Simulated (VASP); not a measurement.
# ZrNbFe4 (F-43m) in VASP: single point with PBEsol

Aim: the single point of ZrNbFe4 with PBEsol.

Everything below comes from runs of VASP 6.6.1. Logs are shortened: lines on timing, memory, paths and dates and some standing lists are left out, and cuts for length are marked.

## (1) The cell of the first run

The structure is cubic, space group F-43m (No. 216). Conventional cell: a = 6.818 Å, b = 6.818 Å, c = 6.818 Å, α = 90.00°, β = 90.00°, γ = 90.00°. Within 3.7 Å of Zr (site symmetry -43m) lie 12 Fe at 2.83 Å and 4 Nb at 2.95 Å. Nb (site symmetry -43m) has 12 Fe at 2.83 Å and 4 Zr at 2.95 Å within 3.7 Å. Fe (site symmetry 3m) has 6 Fe at 2.41 Å and 3 Nb at 2.83 Å and 3 Zr at 2.83 Å within 3.2 Å.

## (2) Single point, PBEsol, collinear spin, ferrimagnetic start

INCAR

```
SYSTEM = ZrNbFe4
ALGO     = Fast           ! electronic algorithm
EDIFF    = 1E-6           ! SCF threshold, eV
ENCUT    = 520            ! plane-wave cutoff, eV
GGA      = PS             ! functional
ISIF     = 2              ! what is computed and relaxed
ISMEAR   = 0              ! smearing method
ISPIN    = 2              ! spin polarisation
LASPH    = .True.         ! aspherical terms in the spheres
LCHARG   = .True.         ! write CHGCAR
LELF     = .True.         ! ELF
LMAXMIX  = 4              ! l up to which the mixer works
LORBIT   = 11             ! projections on sites
LREAL    = .False.        ! projectors in reciprocal space
LVHAR    = .True.       
LWAVE    = .False.        ! write WAVECAR
MAGMOM   = -0.22 -0.37 1.74 1.74 1.74 1.74 ! initial moments
NBANDS   = 42             ! bands
NELM     = 150            ! most SCF steps
PREC     = Accurate       ! precision mode
SIGMA    = 0.1            ! smearing width, eV
```

KPOINTS

```
k-points
0
Gamma
  10 10 10
  0 0 0
```

POSCAR

```
ZrNbFe4
1.0
    0.0000000000      3.4087754143      3.4087754143
    3.4087754143      0.0000000000      3.4087754143
    3.4087754143      3.4087754143      0.0000000000
Zr Nb Fe
1 1 4
Direct
    0.2500000000      0.2500000000      0.2500000000
    0.5000000000      0.5000000000      0.5000000000
    0.8747695636      0.3756913091      0.8747695636
    0.8747695636      0.8747695636      0.8747695636
    0.3756913091      0.8747695636      0.8747695636
    0.8747695636      0.8747695636      0.3756913091
```

Potentials or basis: VASP PAW PBE potentials, release 64 (Zr_sv, Nb_sv, Fe).

Run with:

```bash
$ cat potpaw_PBE.64/Zr_sv/POTCAR potpaw_PBE.64/Nb_sv/POTCAR potpaw_PBE.64/Fe/POTCAR > POTCAR
$ mpirun -np 1 vasp_std > vasp.out
```

OUTCAR:

```text
SYSTEM = ZrNbFe4
   EDIFF = 1E-6
   ENCUT = 520
   GGA = PS
   ISIF = 2
   ISMEAR = 0
   ISPIN = 2
   LASPH = .True.
   LORBIT = 11
   LREAL = .False.
   NELM = 150
   PREC = Accurate

 ion  position               nearest neighbor table
   1  0.250  0.250  0.250-   3 2.83   6 2.83   5 2.83   6 2.83   3 2.83   5 2.83   4 2.83   4 2.83
                             4 2.83   3 2.83   5 2.83   6 2.83   2 2.95   2 2.95   2 2.95   2 2.95
   2  0.500  0.500  0.500-   3 2.83   5 2.83   6 2.83   4 2.83   4 2.83   4 2.83   3 2.83   5 2.83
                             6 2.83   3 2.83   5 2.83   6 2.83   1 2.95   1 2.95   1 2.95   1 2.95
   3  0.875  0.376  0.875-   4 2.41   5 2.41   6 2.41   5 2.41   6 2.41   4 2.41   2 2.83   2 2.83
                             2 2.83   1 2.83   1 2.83   1 2.83
   4  0.875  0.875  0.875-   3 2.41   5 2.41   6 2.41   5 2.41   3 2.41   6 2.41   2 2.83   2 2.83
                             2 2.83   1 2.83   1 2.83   1 2.83
   5  0.376  0.875  0.875-   3 2.41   4 2.41   6 2.41   3 2.41   6 2.41   4 2.41   2 2.83   2 2.83
                             2 2.83   1 2.83   1 2.83   1 2.83
   6  0.875  0.875  0.376-   3 2.41   4 2.41   5 2.41   3 2.41   5 2.41   4 2.41   2 2.83   2 2.83
                             2 2.83   1 2.83   1 2.83   1 2.83

  LATTYP: Found a face centered cubic cell.
 ALAT       =     6.8175508286

  Lattice vectors:

 A1 = (   0.0000000000,   3.4087754143,   3.4087754143)
 A2 = (   3.4087754143,   0.0000000000,   3.4087754143)
 A3 = (   3.4087754143,   3.4087754143,   0.0000000000)

Analysis of symmetry for initial positions (statically):
=====================================================================
 Subroutine PRICEL returns:
 Original cell was already a primitive cell.

 Routine SETGRP: Setting up the symmetry group for a
 face centered cubic supercell.

 Subroutine GETGRP returns: Found 24 space group operations
 (whereof 24 operations were pure point group operations)
 out of a pool of 48 trial point group operations.

The static configuration has the point symmetry T_d .

Analysis of symmetry for dynamics (positions and initial velocities):
=====================================================================
 Subroutine PRICEL returns:
 Original cell was already a primitive cell.

 Routine SETGRP: Setting up the symmetry group for a
 face centered cubic supercell.

 Subroutine GETGRP returns: Found 24 space group operations
 (whereof 24 operations were pure point group operations)
 out of a pool of 48 trial point group operations.

The dynamic configuration has the point symmetry T_d .

Analysis of structural, dynamic, and magnetic symmetry:
=====================================================================
 Subroutine PRICEL returns:
 Original cell was already a primitive cell.

 Routine SETGRP: Setting up the symmetry group for a
 face centered cubic supercell.

 Subroutine GETGRP returns: Found 24 space group operations
 (whereof 24 operations were pure point group operations)
 out of a pool of 48 trial point group operations.

The overall configuration has the point symmetry T_d .

 Subroutine INISYM returns: Found 24 space group operations
 (whereof 24 operations are pure point group operations),
 and found     1 'primitive' translations

----------------------------------------------------------------------------------------

                                     Primitive cell

  volume of cell :      79.2182

  direct lattice vectors                    reciprocal lattice vectors
     0.000000000  3.408775414  3.408775414    -0.146680241  0.146680241  0.146680241
     3.408775414  0.000000000  3.408775414     0.146680241 -0.146680241  0.146680241
     3.408775414  3.408775414  0.000000000     0.146680241  0.146680241 -0.146680241

  length of vectors
     4.820736422  4.820736422  4.820736422     0.254057630  0.254057630  0.254057630

  position of ions in fractional coordinates (direct lattice)
     0.250000000  0.250000000  0.250000000
     0.500000000  0.500000000  0.500000000
     0.874769564  0.375691309  0.874769564
     0.874769564  0.874769564  0.874769564
     0.375691309  0.874769564  0.874769564
     0.874769564  0.874769564  0.375691309

  ion indices of the primitive-cell ions
   primitive index   ion index
                 1           1
                 2           2
[... 59 lines left out ...]
   number of dos      NEDOS =    301   number of ions     NIONS =      6
   total plane-waves  NPLWV =  46656
   dimension x,y,z NGX =    36 NGY =   36 NGZ =   36
   dimension x,y,z NGXF=    72 NGYF=   72 NGZF=   72
   ions per type =               1   1   4
   NGX,Y,Z   is equivalent  to a cutoff of  12.41, 12.41, 12.41 a.u.
   NGXF,Y,Z  is equivalent  to a cutoff of  24.83, 24.83, 24.83 a.u.
 SYSTEM =  ZrNbFe4
   PREC   = accura    normal or accurate (medium, high low for compatibility)
   ISTART =      0    job   : 0-new  1-cont  2-samecut
   ICHARG =      2    charge: 1-file 2-atom 10-const
   ISPIN  =      2    spin polarized calculation?
   LNONCOLLINEAR =      F non collinear calculations
   LSORBIT =      F    spin-orbit coupling
   LASPH  =      T    aspherical Exc in radial PAW
   ENCUT  =  520.0 eV  38.22 Ry    6.18 a.u.   8.96  8.96  8.96*2*pi/ulx,y,z
   NELM   =    150;   NELMIN=  2; NELMDL= -5     # of ELM steps
   EDIFF  = 0.1E-05   stopping-criterion for ELM
   LREAL  =      F    real-space projection
   EDIFFG = 0.1E-04   stopping-criterion for IOM
   NSW    =      0    number of steps for IOM
   IBRION =     -1    ionic relax: 0-MD 1-quasi-New 2-CG
   NFREE  =      0    steps in history (QN), initial steepest desc. (CG)
   ISIF   =      2    stress and relaxation
   ISYM   =      2    0-nonsym 1-usesym 2-fastsym
   POTIM  = 0.5000    time-step for ionic-motion
   TEBEG  =    0.0;   TEEND  =   0.0 temperature during run
   PSTRESS=    0.0 pullay stress
   NELECT =      57.0000    total number of electrons
   NUPDOWN=      -1.0000    fix difference up-down
   EMIN   =  10.00;   EMAX   =-10.00  energy-range for DOS
   EFERMI =   0.00;   METHOD = LEGACY
   ISMEAR =     0;   SIGMA  =   0.10  broadening in eV -4-tet -1-fermi 0-gaus
   EFERMI_NEDOS =   21; number of points for ismear=-14 and -15
   IALGO  =     68    algorithm
   IMIX   =      4    mixing-type and parameters
     AMIX     =   0.40;   BMIX     =  1.00
     AMIX_MAG =   1.60;   BMIX_MAG =  1.00
  volume/ion in A,a.u.               =      13.20        89.10
  Fermi-wavevector in a.u.,A,eV,Ry     =   1.466982  2.772194 29.280222  2.152036
  Thomas-Fermi vector in A             =   2.582654
   LORBIT       =     11    0 simple, 1 ext, 2 COOP (PROOUT), +10 PAW based schemes
   GGA     = PS    functional components
   LHFCALC =     F    Hartree Fock is set to
   AEXX    =    0.0000 exact exchange contribution
   IVDW    =     0    specifies the selected vdW correction
   LEPSILON=     F    determine dielectric tensor
   LRPA    =     F    only Hartree local field effects (RPA)
 spin polarized calculation
 RMM-DIIS sequential band-by-band and
 Gauss-broadening in eV      SIGMA  =   0.10
  energy-cutoff  :      520.00
  volume of cell :       79.22
 maximum number of plane-waves:      2162
   NGX = 17   NGY = 17   NGZ = 17

 number of electron      57.0000014 magnetization       5.2476160

 Free energy of the ion-electron system (eV)
  ---------------------------------------------------
  ext. energy  EPLUGINS =         0.00000000
  ---------------------------------------------------
  free energy    TOTEN  =       -57.08274679 eV

  energy without entropy =      -57.04089987  energy(sigma->0) =      -57.06182333

 E-fermi :   8.7523     XC(G=0): -13.1251

 val. band max:        8.7508767914   @ k =   0.2000   0.1000   0.0000
 cond. band min:       8.7530154455   @ k =   0.4000   0.1000   0.0000
 fundamental gap:      0.0021386541
 Fermi energy:         8.7522644243

 spin component 1

 k-point     1 :       0.0000    0.0000    0.0000
  band No.  band energies     occupation
      1     -46.0035      1.00000
      2     -39.3289      1.00000
      3     -22.0969      1.00000
      4     -22.0969      1.00000
      5     -22.0969      1.00000
      6     -17.4775      1.00000
[... 1021 lines left out ...]
     39      11.9094      0.00000
     40      12.8633      0.00000

 [... further k-points ...]

 spin component 2

 k-point     1 :       0.0000    0.0000    0.0000
  band No.  band energies     occupation
      1     -46.2483      1.00000
      2     -39.4705      1.00000
      3     -22.3749      1.00000
      4     -22.3749      1.00000
      5     -22.3749      1.00000
      6     -17.6432      1.00000
[... 1021 lines left out ...]
     39      12.0513      0.00000
     40      13.0631      0.00000

 [... further k-points ...]

 [bands above 40 left out]

------------------------ aborting loop because EDIFF is reached ----------------------------------------

  FORCE on cell =-STRESS in cart. coord.  units (eV):
  Direction    XX          YY          ZZ          XY          YZ          ZX
  --------------------------------------------------------------------------------------
  -------------------------------------------------------------------------------------
  Total       -0.1937948     -0.1937948     -0.1937948      0.0000000      0.0000000      0.0000000
  in kB       -3.9194712     -3.9194712     -3.9194712      0.0000000      0.0000000      0.0000000
  external PRESSURE =      -3.9194712 kB  Pullay stress =       0.0000000 kB

 VOLUME and BASIS-vectors are now :
 -----------------------------------------------------------------------------
  energy-cutoff  :      520.00
  volume of cell :       79.22
      direct lattice vectors                 reciprocal lattice vectors
     0.000000000  3.408775414  3.408775414    -0.146680241  0.146680241  0.146680241
     3.408775414  0.000000000  3.408775414     0.146680241 -0.146680241  0.146680241
     3.408775414  3.408775414  0.000000000     0.146680241  0.146680241 -0.146680241

 POSITION                                       TOTAL-FORCE (eV/Angst)
 -----------------------------------------------------------------------------------
      1.70439      1.70439      1.70439        -0.000000     -0.000000     -0.000000
      3.40878      3.40878      3.40878        -0.000000     -0.000000     -0.000000
      4.26254      5.96379      4.26254        -0.000588      0.000588     -0.000588
      5.96379      5.96379      5.96379         0.000588      0.000588      0.000588
      5.96379      4.26254      4.26254         0.000588     -0.000588     -0.000588
      4.26254      4.26254      5.96379        -0.000588     -0.000588      0.000588
 -----------------------------------------------------------------------------------
    total drift:                                0.000000      0.000000      0.000001

  FREE ENERGIE OF THE ION-ELECTRON SYSTEM (eV)
  ---------------------------------------------------
  free  energy   TOTEN  =       -57.0827467931 eV

  energy  without entropy=      -57.0408998717  energy(sigma->0) =      -57.06182333

 total charge

# of ion       s       p       d       tot
------------------------------------------
    1        2.240   6.012   1.687   9.940
    2        2.216   6.025   2.355  10.596
    3        0.547   0.605   6.279   7.431
    4        0.547   0.605   6.279   7.431
    5        0.547   0.605   6.279   7.431
    6        0.547   0.605   6.279   7.431
--------------------------------------------------
tot          6.644  14.457  29.161  50.261

 magnetization (x)

# of ion       s       p       d       tot
------------------------------------------
    1       -0.008  -0.024  -0.209  -0.242
    2       -0.010  -0.027  -0.347  -0.384
    3       -0.001  -0.010   1.536   1.524
    4       -0.001  -0.010   1.536   1.524
    5       -0.001  -0.010   1.536   1.524
    6       -0.001  -0.010   1.536   1.524
--------------------------------------------------
tot         -0.022  -0.093   5.587   5.472
```

It took 12 min on 1 thread of Intel Xeon Platinum 8259CL at 2.50GHz (Skylake/Cascade Lake), shared host; peak memory 0.41 GiB.

Results:

| Quantity | Value |
| --- | --- |
| Free energy | -57.0827 eV |
| Pressure | -0.4 GPa |
| Net moment | 5.25 μB per cell |
| Site moments | Zr -0.24; Nb -0.38; Fe +1.52 μB |
| Valence electrons inside the program's atomic spheres | Zr 9.94; Nb 10.60; Fe 7.43 |

Caveat: the PAW data sets were made with another functional, which shifts forces and pressure a little.
